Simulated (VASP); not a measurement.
# HfRu (Pm-3m) in VASP: single point with PBEsol

Aim: the single point of HfRu with PBEsol.

All numbers are computed with VASP 6.6.1; they aren't measurements. Logs are shortened: lines on timing, memory, paths and dates and some standing lists are left out, and cuts for length are marked.

### Step 1. The structure

The structure is cubic, space group Pm-3m (No. 221). Conventional cell: a = 3.225 Å, b = 3.225 Å, c = 3.225 Å, α = 90.00°, β = 90.00°, γ = 90.00°. Around Hf (site symmetry m-3m) lie 8 Ru at 2.79 Å. Ru (site symmetry m-3m) has 8 Hf at 2.79 Å as nearest neighbours.

### Step 2. Single point, PBEsol

INCAR

```
PREC = Accurate ; ENCUT = 520
EDIFF = 1E-7 ; ISMEAR = 0
SIGMA = 0.15 ; LREAL = F
LASPH = T ; NELM = 60
ALGO = Normal ; ISIF = 2
LWAVE = F ; LCHARG = F
GGA = PS ; NBANDS = 19
```

KPOINTS

```
regular mesh
0
Gamma
  14 14 14
```

POSCAR

```
HfRu
1.0
    3.2250000000      0.0000000000      0.0000000000
    0.0000000000      3.2250000000      0.0000000000
    0.0000000000      0.0000000000      3.2250000000
Hf Ru
1 1
Direct
    0.0000000000      0.0000000000      0.0000000000
    0.5000000000      0.5000000000      0.5000000000
```

Potentials or basis: VASP PAW PBE potentials, release 64 (Hf_pv, Ru_pv).

The run is started by

```
> cat potpaw_PBE.64/Hf_pv/POTCAR potpaw_PBE.64/Ru_pv/POTCAR > POTCAR
> mpirun -np 1 vasp_std > vasp.out
```

OUTCAR:

```text
PREC = Accurate
   ENCUT = 520
   EDIFF = 1E-7
   ISMEAR = 0
   LREAL = F
   LASPH = T
   NELM = 60
   ISIF = 2
   GGA = PS

 ion  position               nearest neighbor table
   1  0.000  0.000  0.000-   2 2.79   2 2.79   2 2.79   2 2.79   2 2.79   2 2.79   2 2.79   2 2.79

   2  0.500  0.500  0.500-   1 2.79   1 2.79   1 2.79   1 2.79   1 2.79   1 2.79   1 2.79   1 2.79

  LATTYP: Found a simple cubic cell.
 ALAT       =     3.2250000000

  Lattice vectors:

 A1 = (   3.2250000000,   0.0000000000,   0.0000000000)
 A2 = (   0.0000000000,   3.2250000000,   0.0000000000)
 A3 = (   0.0000000000,   0.0000000000,   3.2250000000)

Analysis of symmetry for initial positions (statically):
=====================================================================
 Subroutine PRICEL returns:
 Original cell was already a primitive cell.

 Routine SETGRP: Setting up the symmetry group for a
 simple cubic supercell.

 Subroutine GETGRP returns: Found 48 space group operations
 (whereof 48 operations were pure point group operations)
 out of a pool of 48 trial point group operations.

The static configuration has the point symmetry O_h .

Analysis of symmetry for dynamics (positions and initial velocities):
=====================================================================
 Subroutine PRICEL returns:
 Original cell was already a primitive cell.

 Routine SETGRP: Setting up the symmetry group for a
 simple cubic supercell.

 Subroutine GETGRP returns: Found 48 space group operations
 (whereof 48 operations were pure point group operations)
 out of a pool of 48 trial point group operations.

The dynamic configuration has the point symmetry O_h .

 Subroutine INISYM returns: Found 48 space group operations
 (whereof 48 operations are pure point group operations),
 and found     1 'primitive' translations

----------------------------------------------------------------------------------------

                                     Primitive cell

  volume of cell :      33.5420

  direct lattice vectors                    reciprocal lattice vectors
     3.225000000  0.000000000  0.000000000     0.310077519  0.000000000  0.000000000
     0.000000000  3.225000000  0.000000000     0.000000000  0.310077519  0.000000000
     0.000000000  0.000000000  3.225000000     0.000000000  0.000000000  0.310077519

  length of vectors
     3.225000000  3.225000000  3.225000000     0.310077519  0.310077519  0.310077519

  position of ions in fractional coordinates (direct lattice)
     0.000000000  0.000000000  0.000000000
     0.500000000  0.500000000  0.500000000

  ion indices of the primitive-cell ions
   primitive index   ion index
                 1           1
                 2           2

----------------------------------------------------------------------------------------

 KPOINTS: regular mesh

Automatic generation of k-mesh.
 Grid dimensions read from file:
 generate k-points for:   14   14   14

 Generating k-lattice:

  Cartesian coordinates                     Fractional coordinates (reciprocal lattice)
     0.022148394  0.000000000  0.000000000     0.071428571  0.000000000  0.000000000
     0.000000000  0.022148394  0.000000000     0.000000000  0.071428571  0.000000000
     0.000000000  0.000000000  0.022148394     0.000000000  0.000000000  0.071428571

  Length of vectors
     0.022148394  0.022148394  0.022148394

  Shift w.r.t. Gamma in fractional coordinates (k-lattice)
     0.000000000  0.000000000  0.000000000

 Subroutine IBZKPT returns following result:
 ===========================================

 Found    120 irreducible k-points:

 Following reciprocal coordinates:
            Coordinates               Weight
  0.000000  0.000000  0.000000      1.000000
  0.071429  0.000000  0.000000      6.000000
  0.142857  0.000000  0.000000      6.000000
  0.214286  0.000000  0.000000      6.000000
  0.285714  0.000000  0.000000      6.000000
  0.357143  0.000000  0.000000      6.000000
[... 16 lines left out ...]
  0.285714  0.214286  0.000000     24.000000
  0.357143  0.214286  0.000000     24.000000
 [... further k-points ...]
   k-points           NKPTS =    120   k-points in BZ     NKDIM =    120   number of bands    NBANDS=     19
   number of dos      NEDOS =    301   number of ions     NIONS =      2
   total plane-waves  NPLWV =  13824
   dimension x,y,z NGX =    24 NGY =   24 NGZ =   24
   dimension x,y,z NGXF=    48 NGYF=   48 NGZF=   48
   ions per type =               1   1
   NGX,Y,Z   is equivalent  to a cutoff of  12.37, 12.37, 12.37 a.u.
   NGXF,Y,Z  is equivalent  to a cutoff of  24.74, 24.74, 24.74 a.u.
 SYSTEM =  unknown system
   PREC   = accura    normal or accurate (medium, high low for compatibility)
   ISTART =      0    job   : 0-new  1-cont  2-samecut
   ICHARG =      2    charge: 1-file 2-atom 10-const
   ISPIN  =      1    spin polarized calculation?
   LNONCOLLINEAR =      F non collinear calculations
   LSORBIT =      F    spin-orbit coupling
   LASPH  =      T    aspherical Exc in radial PAW
   ENCUT  =  520.0 eV  38.22 Ry    6.18 a.u.   6.00  6.00  6.00*2*pi/ulx,y,z
   NELM   =     60;   NELMIN=  2; NELMDL= -5     # of ELM steps
   EDIFF  = 0.1E-06   stopping-criterion for ELM
   LREAL  =      F    real-space projection
   EDIFFG = 0.1E-05   stopping-criterion for IOM
   NSW    =      0    number of steps for IOM
   IBRION =     -1    ionic relax: 0-MD 1-quasi-New 2-CG
   NFREE  =      0    steps in history (QN), initial steepest desc. (CG)
   ISIF   =      2    stress and relaxation
   ISYM   =      2    0-nonsym 1-usesym 2-fastsym
   POTIM  = 0.5000    time-step for ionic-motion
   TEBEG  =    0.0;   TEEND  =   0.0 temperature during run
   PSTRESS=    0.0 pullay stress
   NELECT =      24.0000    total number of electrons
   NUPDOWN=      -1.0000    fix difference up-down
   EMIN   =  10.00;   EMAX   =-10.00  energy-range for DOS
   EFERMI =   0.00;   METHOD = LEGACY
   ISMEAR =     0;   SIGMA  =   0.15  broadening in eV -4-tet -1-fermi 0-gaus
   EFERMI_NEDOS =   21; number of points for ismear=-14 and -15
   IALGO  =     38    algorithm
   IMIX   =      4    mixing-type and parameters
     AMIX     =   0.40;   BMIX     =  1.00
     AMIX_MAG =   1.60;   BMIX_MAG =  1.00
  volume/ion in A,a.u.               =      16.77       113.18
  Fermi-wavevector in a.u.,A,eV,Ry     =   1.464251  2.767033 29.171312  2.144031
  Thomas-Fermi vector in A             =   2.580249
   LORBIT       =      0    0 simple, 1 ext, 2 COOP (PROOUT), +10 PAW based schemes
   GGA     = PS    functional components
   LHFCALC =     F    Hartree Fock is set to
   AEXX    =    0.0000 exact exchange contribution
   IVDW    =     0    specifies the selected vdW correction
   LEPSILON=     F    determine dielectric tensor
   LRPA    =     F    only Hartree local field effects (RPA)
 non-spin polarized calculation
 Gauss-broadening in eV      SIGMA  =   0.15
  energy-cutoff  :      520.00
  volume of cell :       33.54
 maximum number of plane-waves:       922
 NGX is ok and might be reduce to    24
   NGX = 11   NGY = 11   NGZ = 11

 number of electron      24.0000010 magnetization

 Free energy of the ion-electron system (eV)
  ---------------------------------------------------
  ext. energy  EPLUGINS =         0.00000000
  ---------------------------------------------------
  free energy    TOTEN  =       -22.24500086 eV

  energy without entropy =      -22.23933571  energy(sigma->0) =      -22.24216829

 E-fermi :   8.5082     XC(G=0): -12.8929

 val. band max:        8.5063110378   @ k =   0.5000   0.5000   0.0714
 cond. band min:       8.5164542227   @ k =   0.5000   0.5000   0.1429
 fundamental gap:      0.0101431848
 Fermi energy:         8.5081707972

 k-point     1 :       0.0000    0.0000    0.0000
  band No.  band energies     occupation
      1     -34.0899      2.00000
      2     -34.0899      2.00000
      3     -34.0899      2.00000
      4     -21.9237      2.00000
      5     -21.9237      2.00000
      6     -21.9237      2.00000
[... 11 lines left out ...]
     18      16.9583      0.00000
     19      16.9583      0.00000

 k-point     2 :       0.0714    0.0000    0.0000
  band No.  band energies     occupation
      1     -34.0940      2.00000
      2     -34.0893      2.00000
      3     -34.0893      2.00000
      4     -21.9449      2.00000
      5     -21.9233      2.00000
      6     -21.9233      2.00000
[... 11 lines left out ...]
     18      16.6089      0.00000
     19      17.5736      0.00000

 k-point     3 :       0.1429    0.0000    0.0000
  band No.  band energies     occupation
      1     -34.1056      2.00000
      2     -34.0876      2.00000
      3     -34.0876      2.00000
      4     -22.0038      2.00000
      5     -21.9220      2.00000
      6     -21.9220      2.00000
[... 11 lines left out ...]
     18      15.7849      0.00000
     19      18.8326      0.00000

 k-point     4 :       0.2143    0.0000    0.0000
  band No.  band energies     occupation
      1     -34.1222      2.00000
      2     -34.0850      2.00000
      3     -34.0850      2.00000
      4     -22.0878      2.00000
      5     -21.9201      2.00000
      6     -21.9201      2.00000
[... 11 lines left out ...]
     18      14.9010      0.00000
     19      19.4306      0.00000

 k-point     5 :       0.2857    0.0000    0.0000
  band No.  band energies     occupation
      1     -34.1405      2.00000
      2     -34.0822      2.00000
      3     -34.0822      2.00000
      4     -22.1795      2.00000
      5     -21.9180      2.00000
      6     -21.9180      2.00000
[... 11 lines left out ...]
     18      14.3432      0.00000
     19      19.4307      0.00000
[... 334 lines left out ...]
      2     -34.0963      2.00000
      3     -34.0757      2.00000
      4     -22.3186      2.00000
      5     -21.9780      2.00000
      6     -21.9066      2.00000
[... 11 lines left out ...]
     18      14.7691      0.00000
     19      19.4302      0.00000

 k-point    22 :       0.2143    0.2143    0.0000
  band No.  band energies     occupation
      1     -34.1238      2.00000
      2     -34.1160      2.00000
      3     -34.0807      2.00000
      4     -22.0904      2.00000
      5     -22.0518      2.00000
      6     -21.9117      2.00000
[... 11 lines left out ...]
     18      16.3193      0.00000
     19      18.6220      0.00000

 k-point    23 :       0.2857    0.2143    0.0000
  band No.  band energies     occupation
      1     -34.1404      2.00000
      2     -34.1179      2.00000
      3     -34.0783      2.00000
      4     -22.1593      2.00000
      5     -22.0578      2.00000
      6     -21.9069      2.00000
[... 11 lines left out ...]
     18      15.7447      0.00000
     19      19.1773      0.00000

 k-point    24 :       0.3571    0.2143    0.0000
  band No.  band energies     occupation
      1     -34.1578      2.00000
      2     -34.1172      2.00000
      3     -34.0760      2.00000
      4     -22.2319      2.00000
      5     -22.0517      2.00000
      6     -21.9025      2.00000
[... 11 lines left out ...]
     18      15.1525      0.00000
     19      19.5670      0.00000

 [... further k-points ...]
[... 5 lines left out ...]
  --------------------------------------------------------------------------------------
  -------------------------------------------------------------------------------------
  Total       -0.8788586     -0.8788586     -0.8788586     -0.0000000     -0.0000000      0.0000000
  in kB      -41.9798069    -41.9798069    -41.9798069     -0.0000000     -0.0000000      0.0000000
  external PRESSURE =     -41.9798069 kB  Pullay stress =       0.0000000 kB

 VOLUME and BASIS-vectors are now :
 -----------------------------------------------------------------------------
  energy-cutoff  :      520.00
  volume of cell :       33.54
      direct lattice vectors                 reciprocal lattice vectors
     3.225000000  0.000000000  0.000000000     0.310077519  0.000000000  0.000000000
     0.000000000  3.225000000  0.000000000     0.000000000  0.310077519  0.000000000
     0.000000000  0.000000000  3.225000000     0.000000000  0.000000000  0.310077519

 POSITION                                       TOTAL-FORCE (eV/Angst)
 -----------------------------------------------------------------------------------
      0.00000      0.00000      0.00000         0.000000      0.000000      0.000000
      1.61250      1.61250      1.61250         0.000000      0.000000      0.000000
 -----------------------------------------------------------------------------------
    total drift:                                0.000000      0.000000     -0.000000

  FREE ENERGIE OF THE ION-ELECTRON SYSTEM (eV)
  ---------------------------------------------------
  free  energy   TOTEN  =       -22.2450008633 eV

  energy  without entropy=      -22.2393357098  energy(sigma->0) =      -22.24216829
```

It took 25 s on 1 thread of Intel Xeon Platinum 8488C (Sapphire Rapids), shared host; peak memory 0.2 GiB.

What came out:

* Free energy: -22.2450 eV
* Pressure: -4.2 GPa
* Band gap on the k mesh: none (metal or under the smearing width)

Caveat: the PAW data sets were made with another functional, which shifts forces and pressure a little. The run has no spin-orbit coupling, so splittings on Hf are missing.
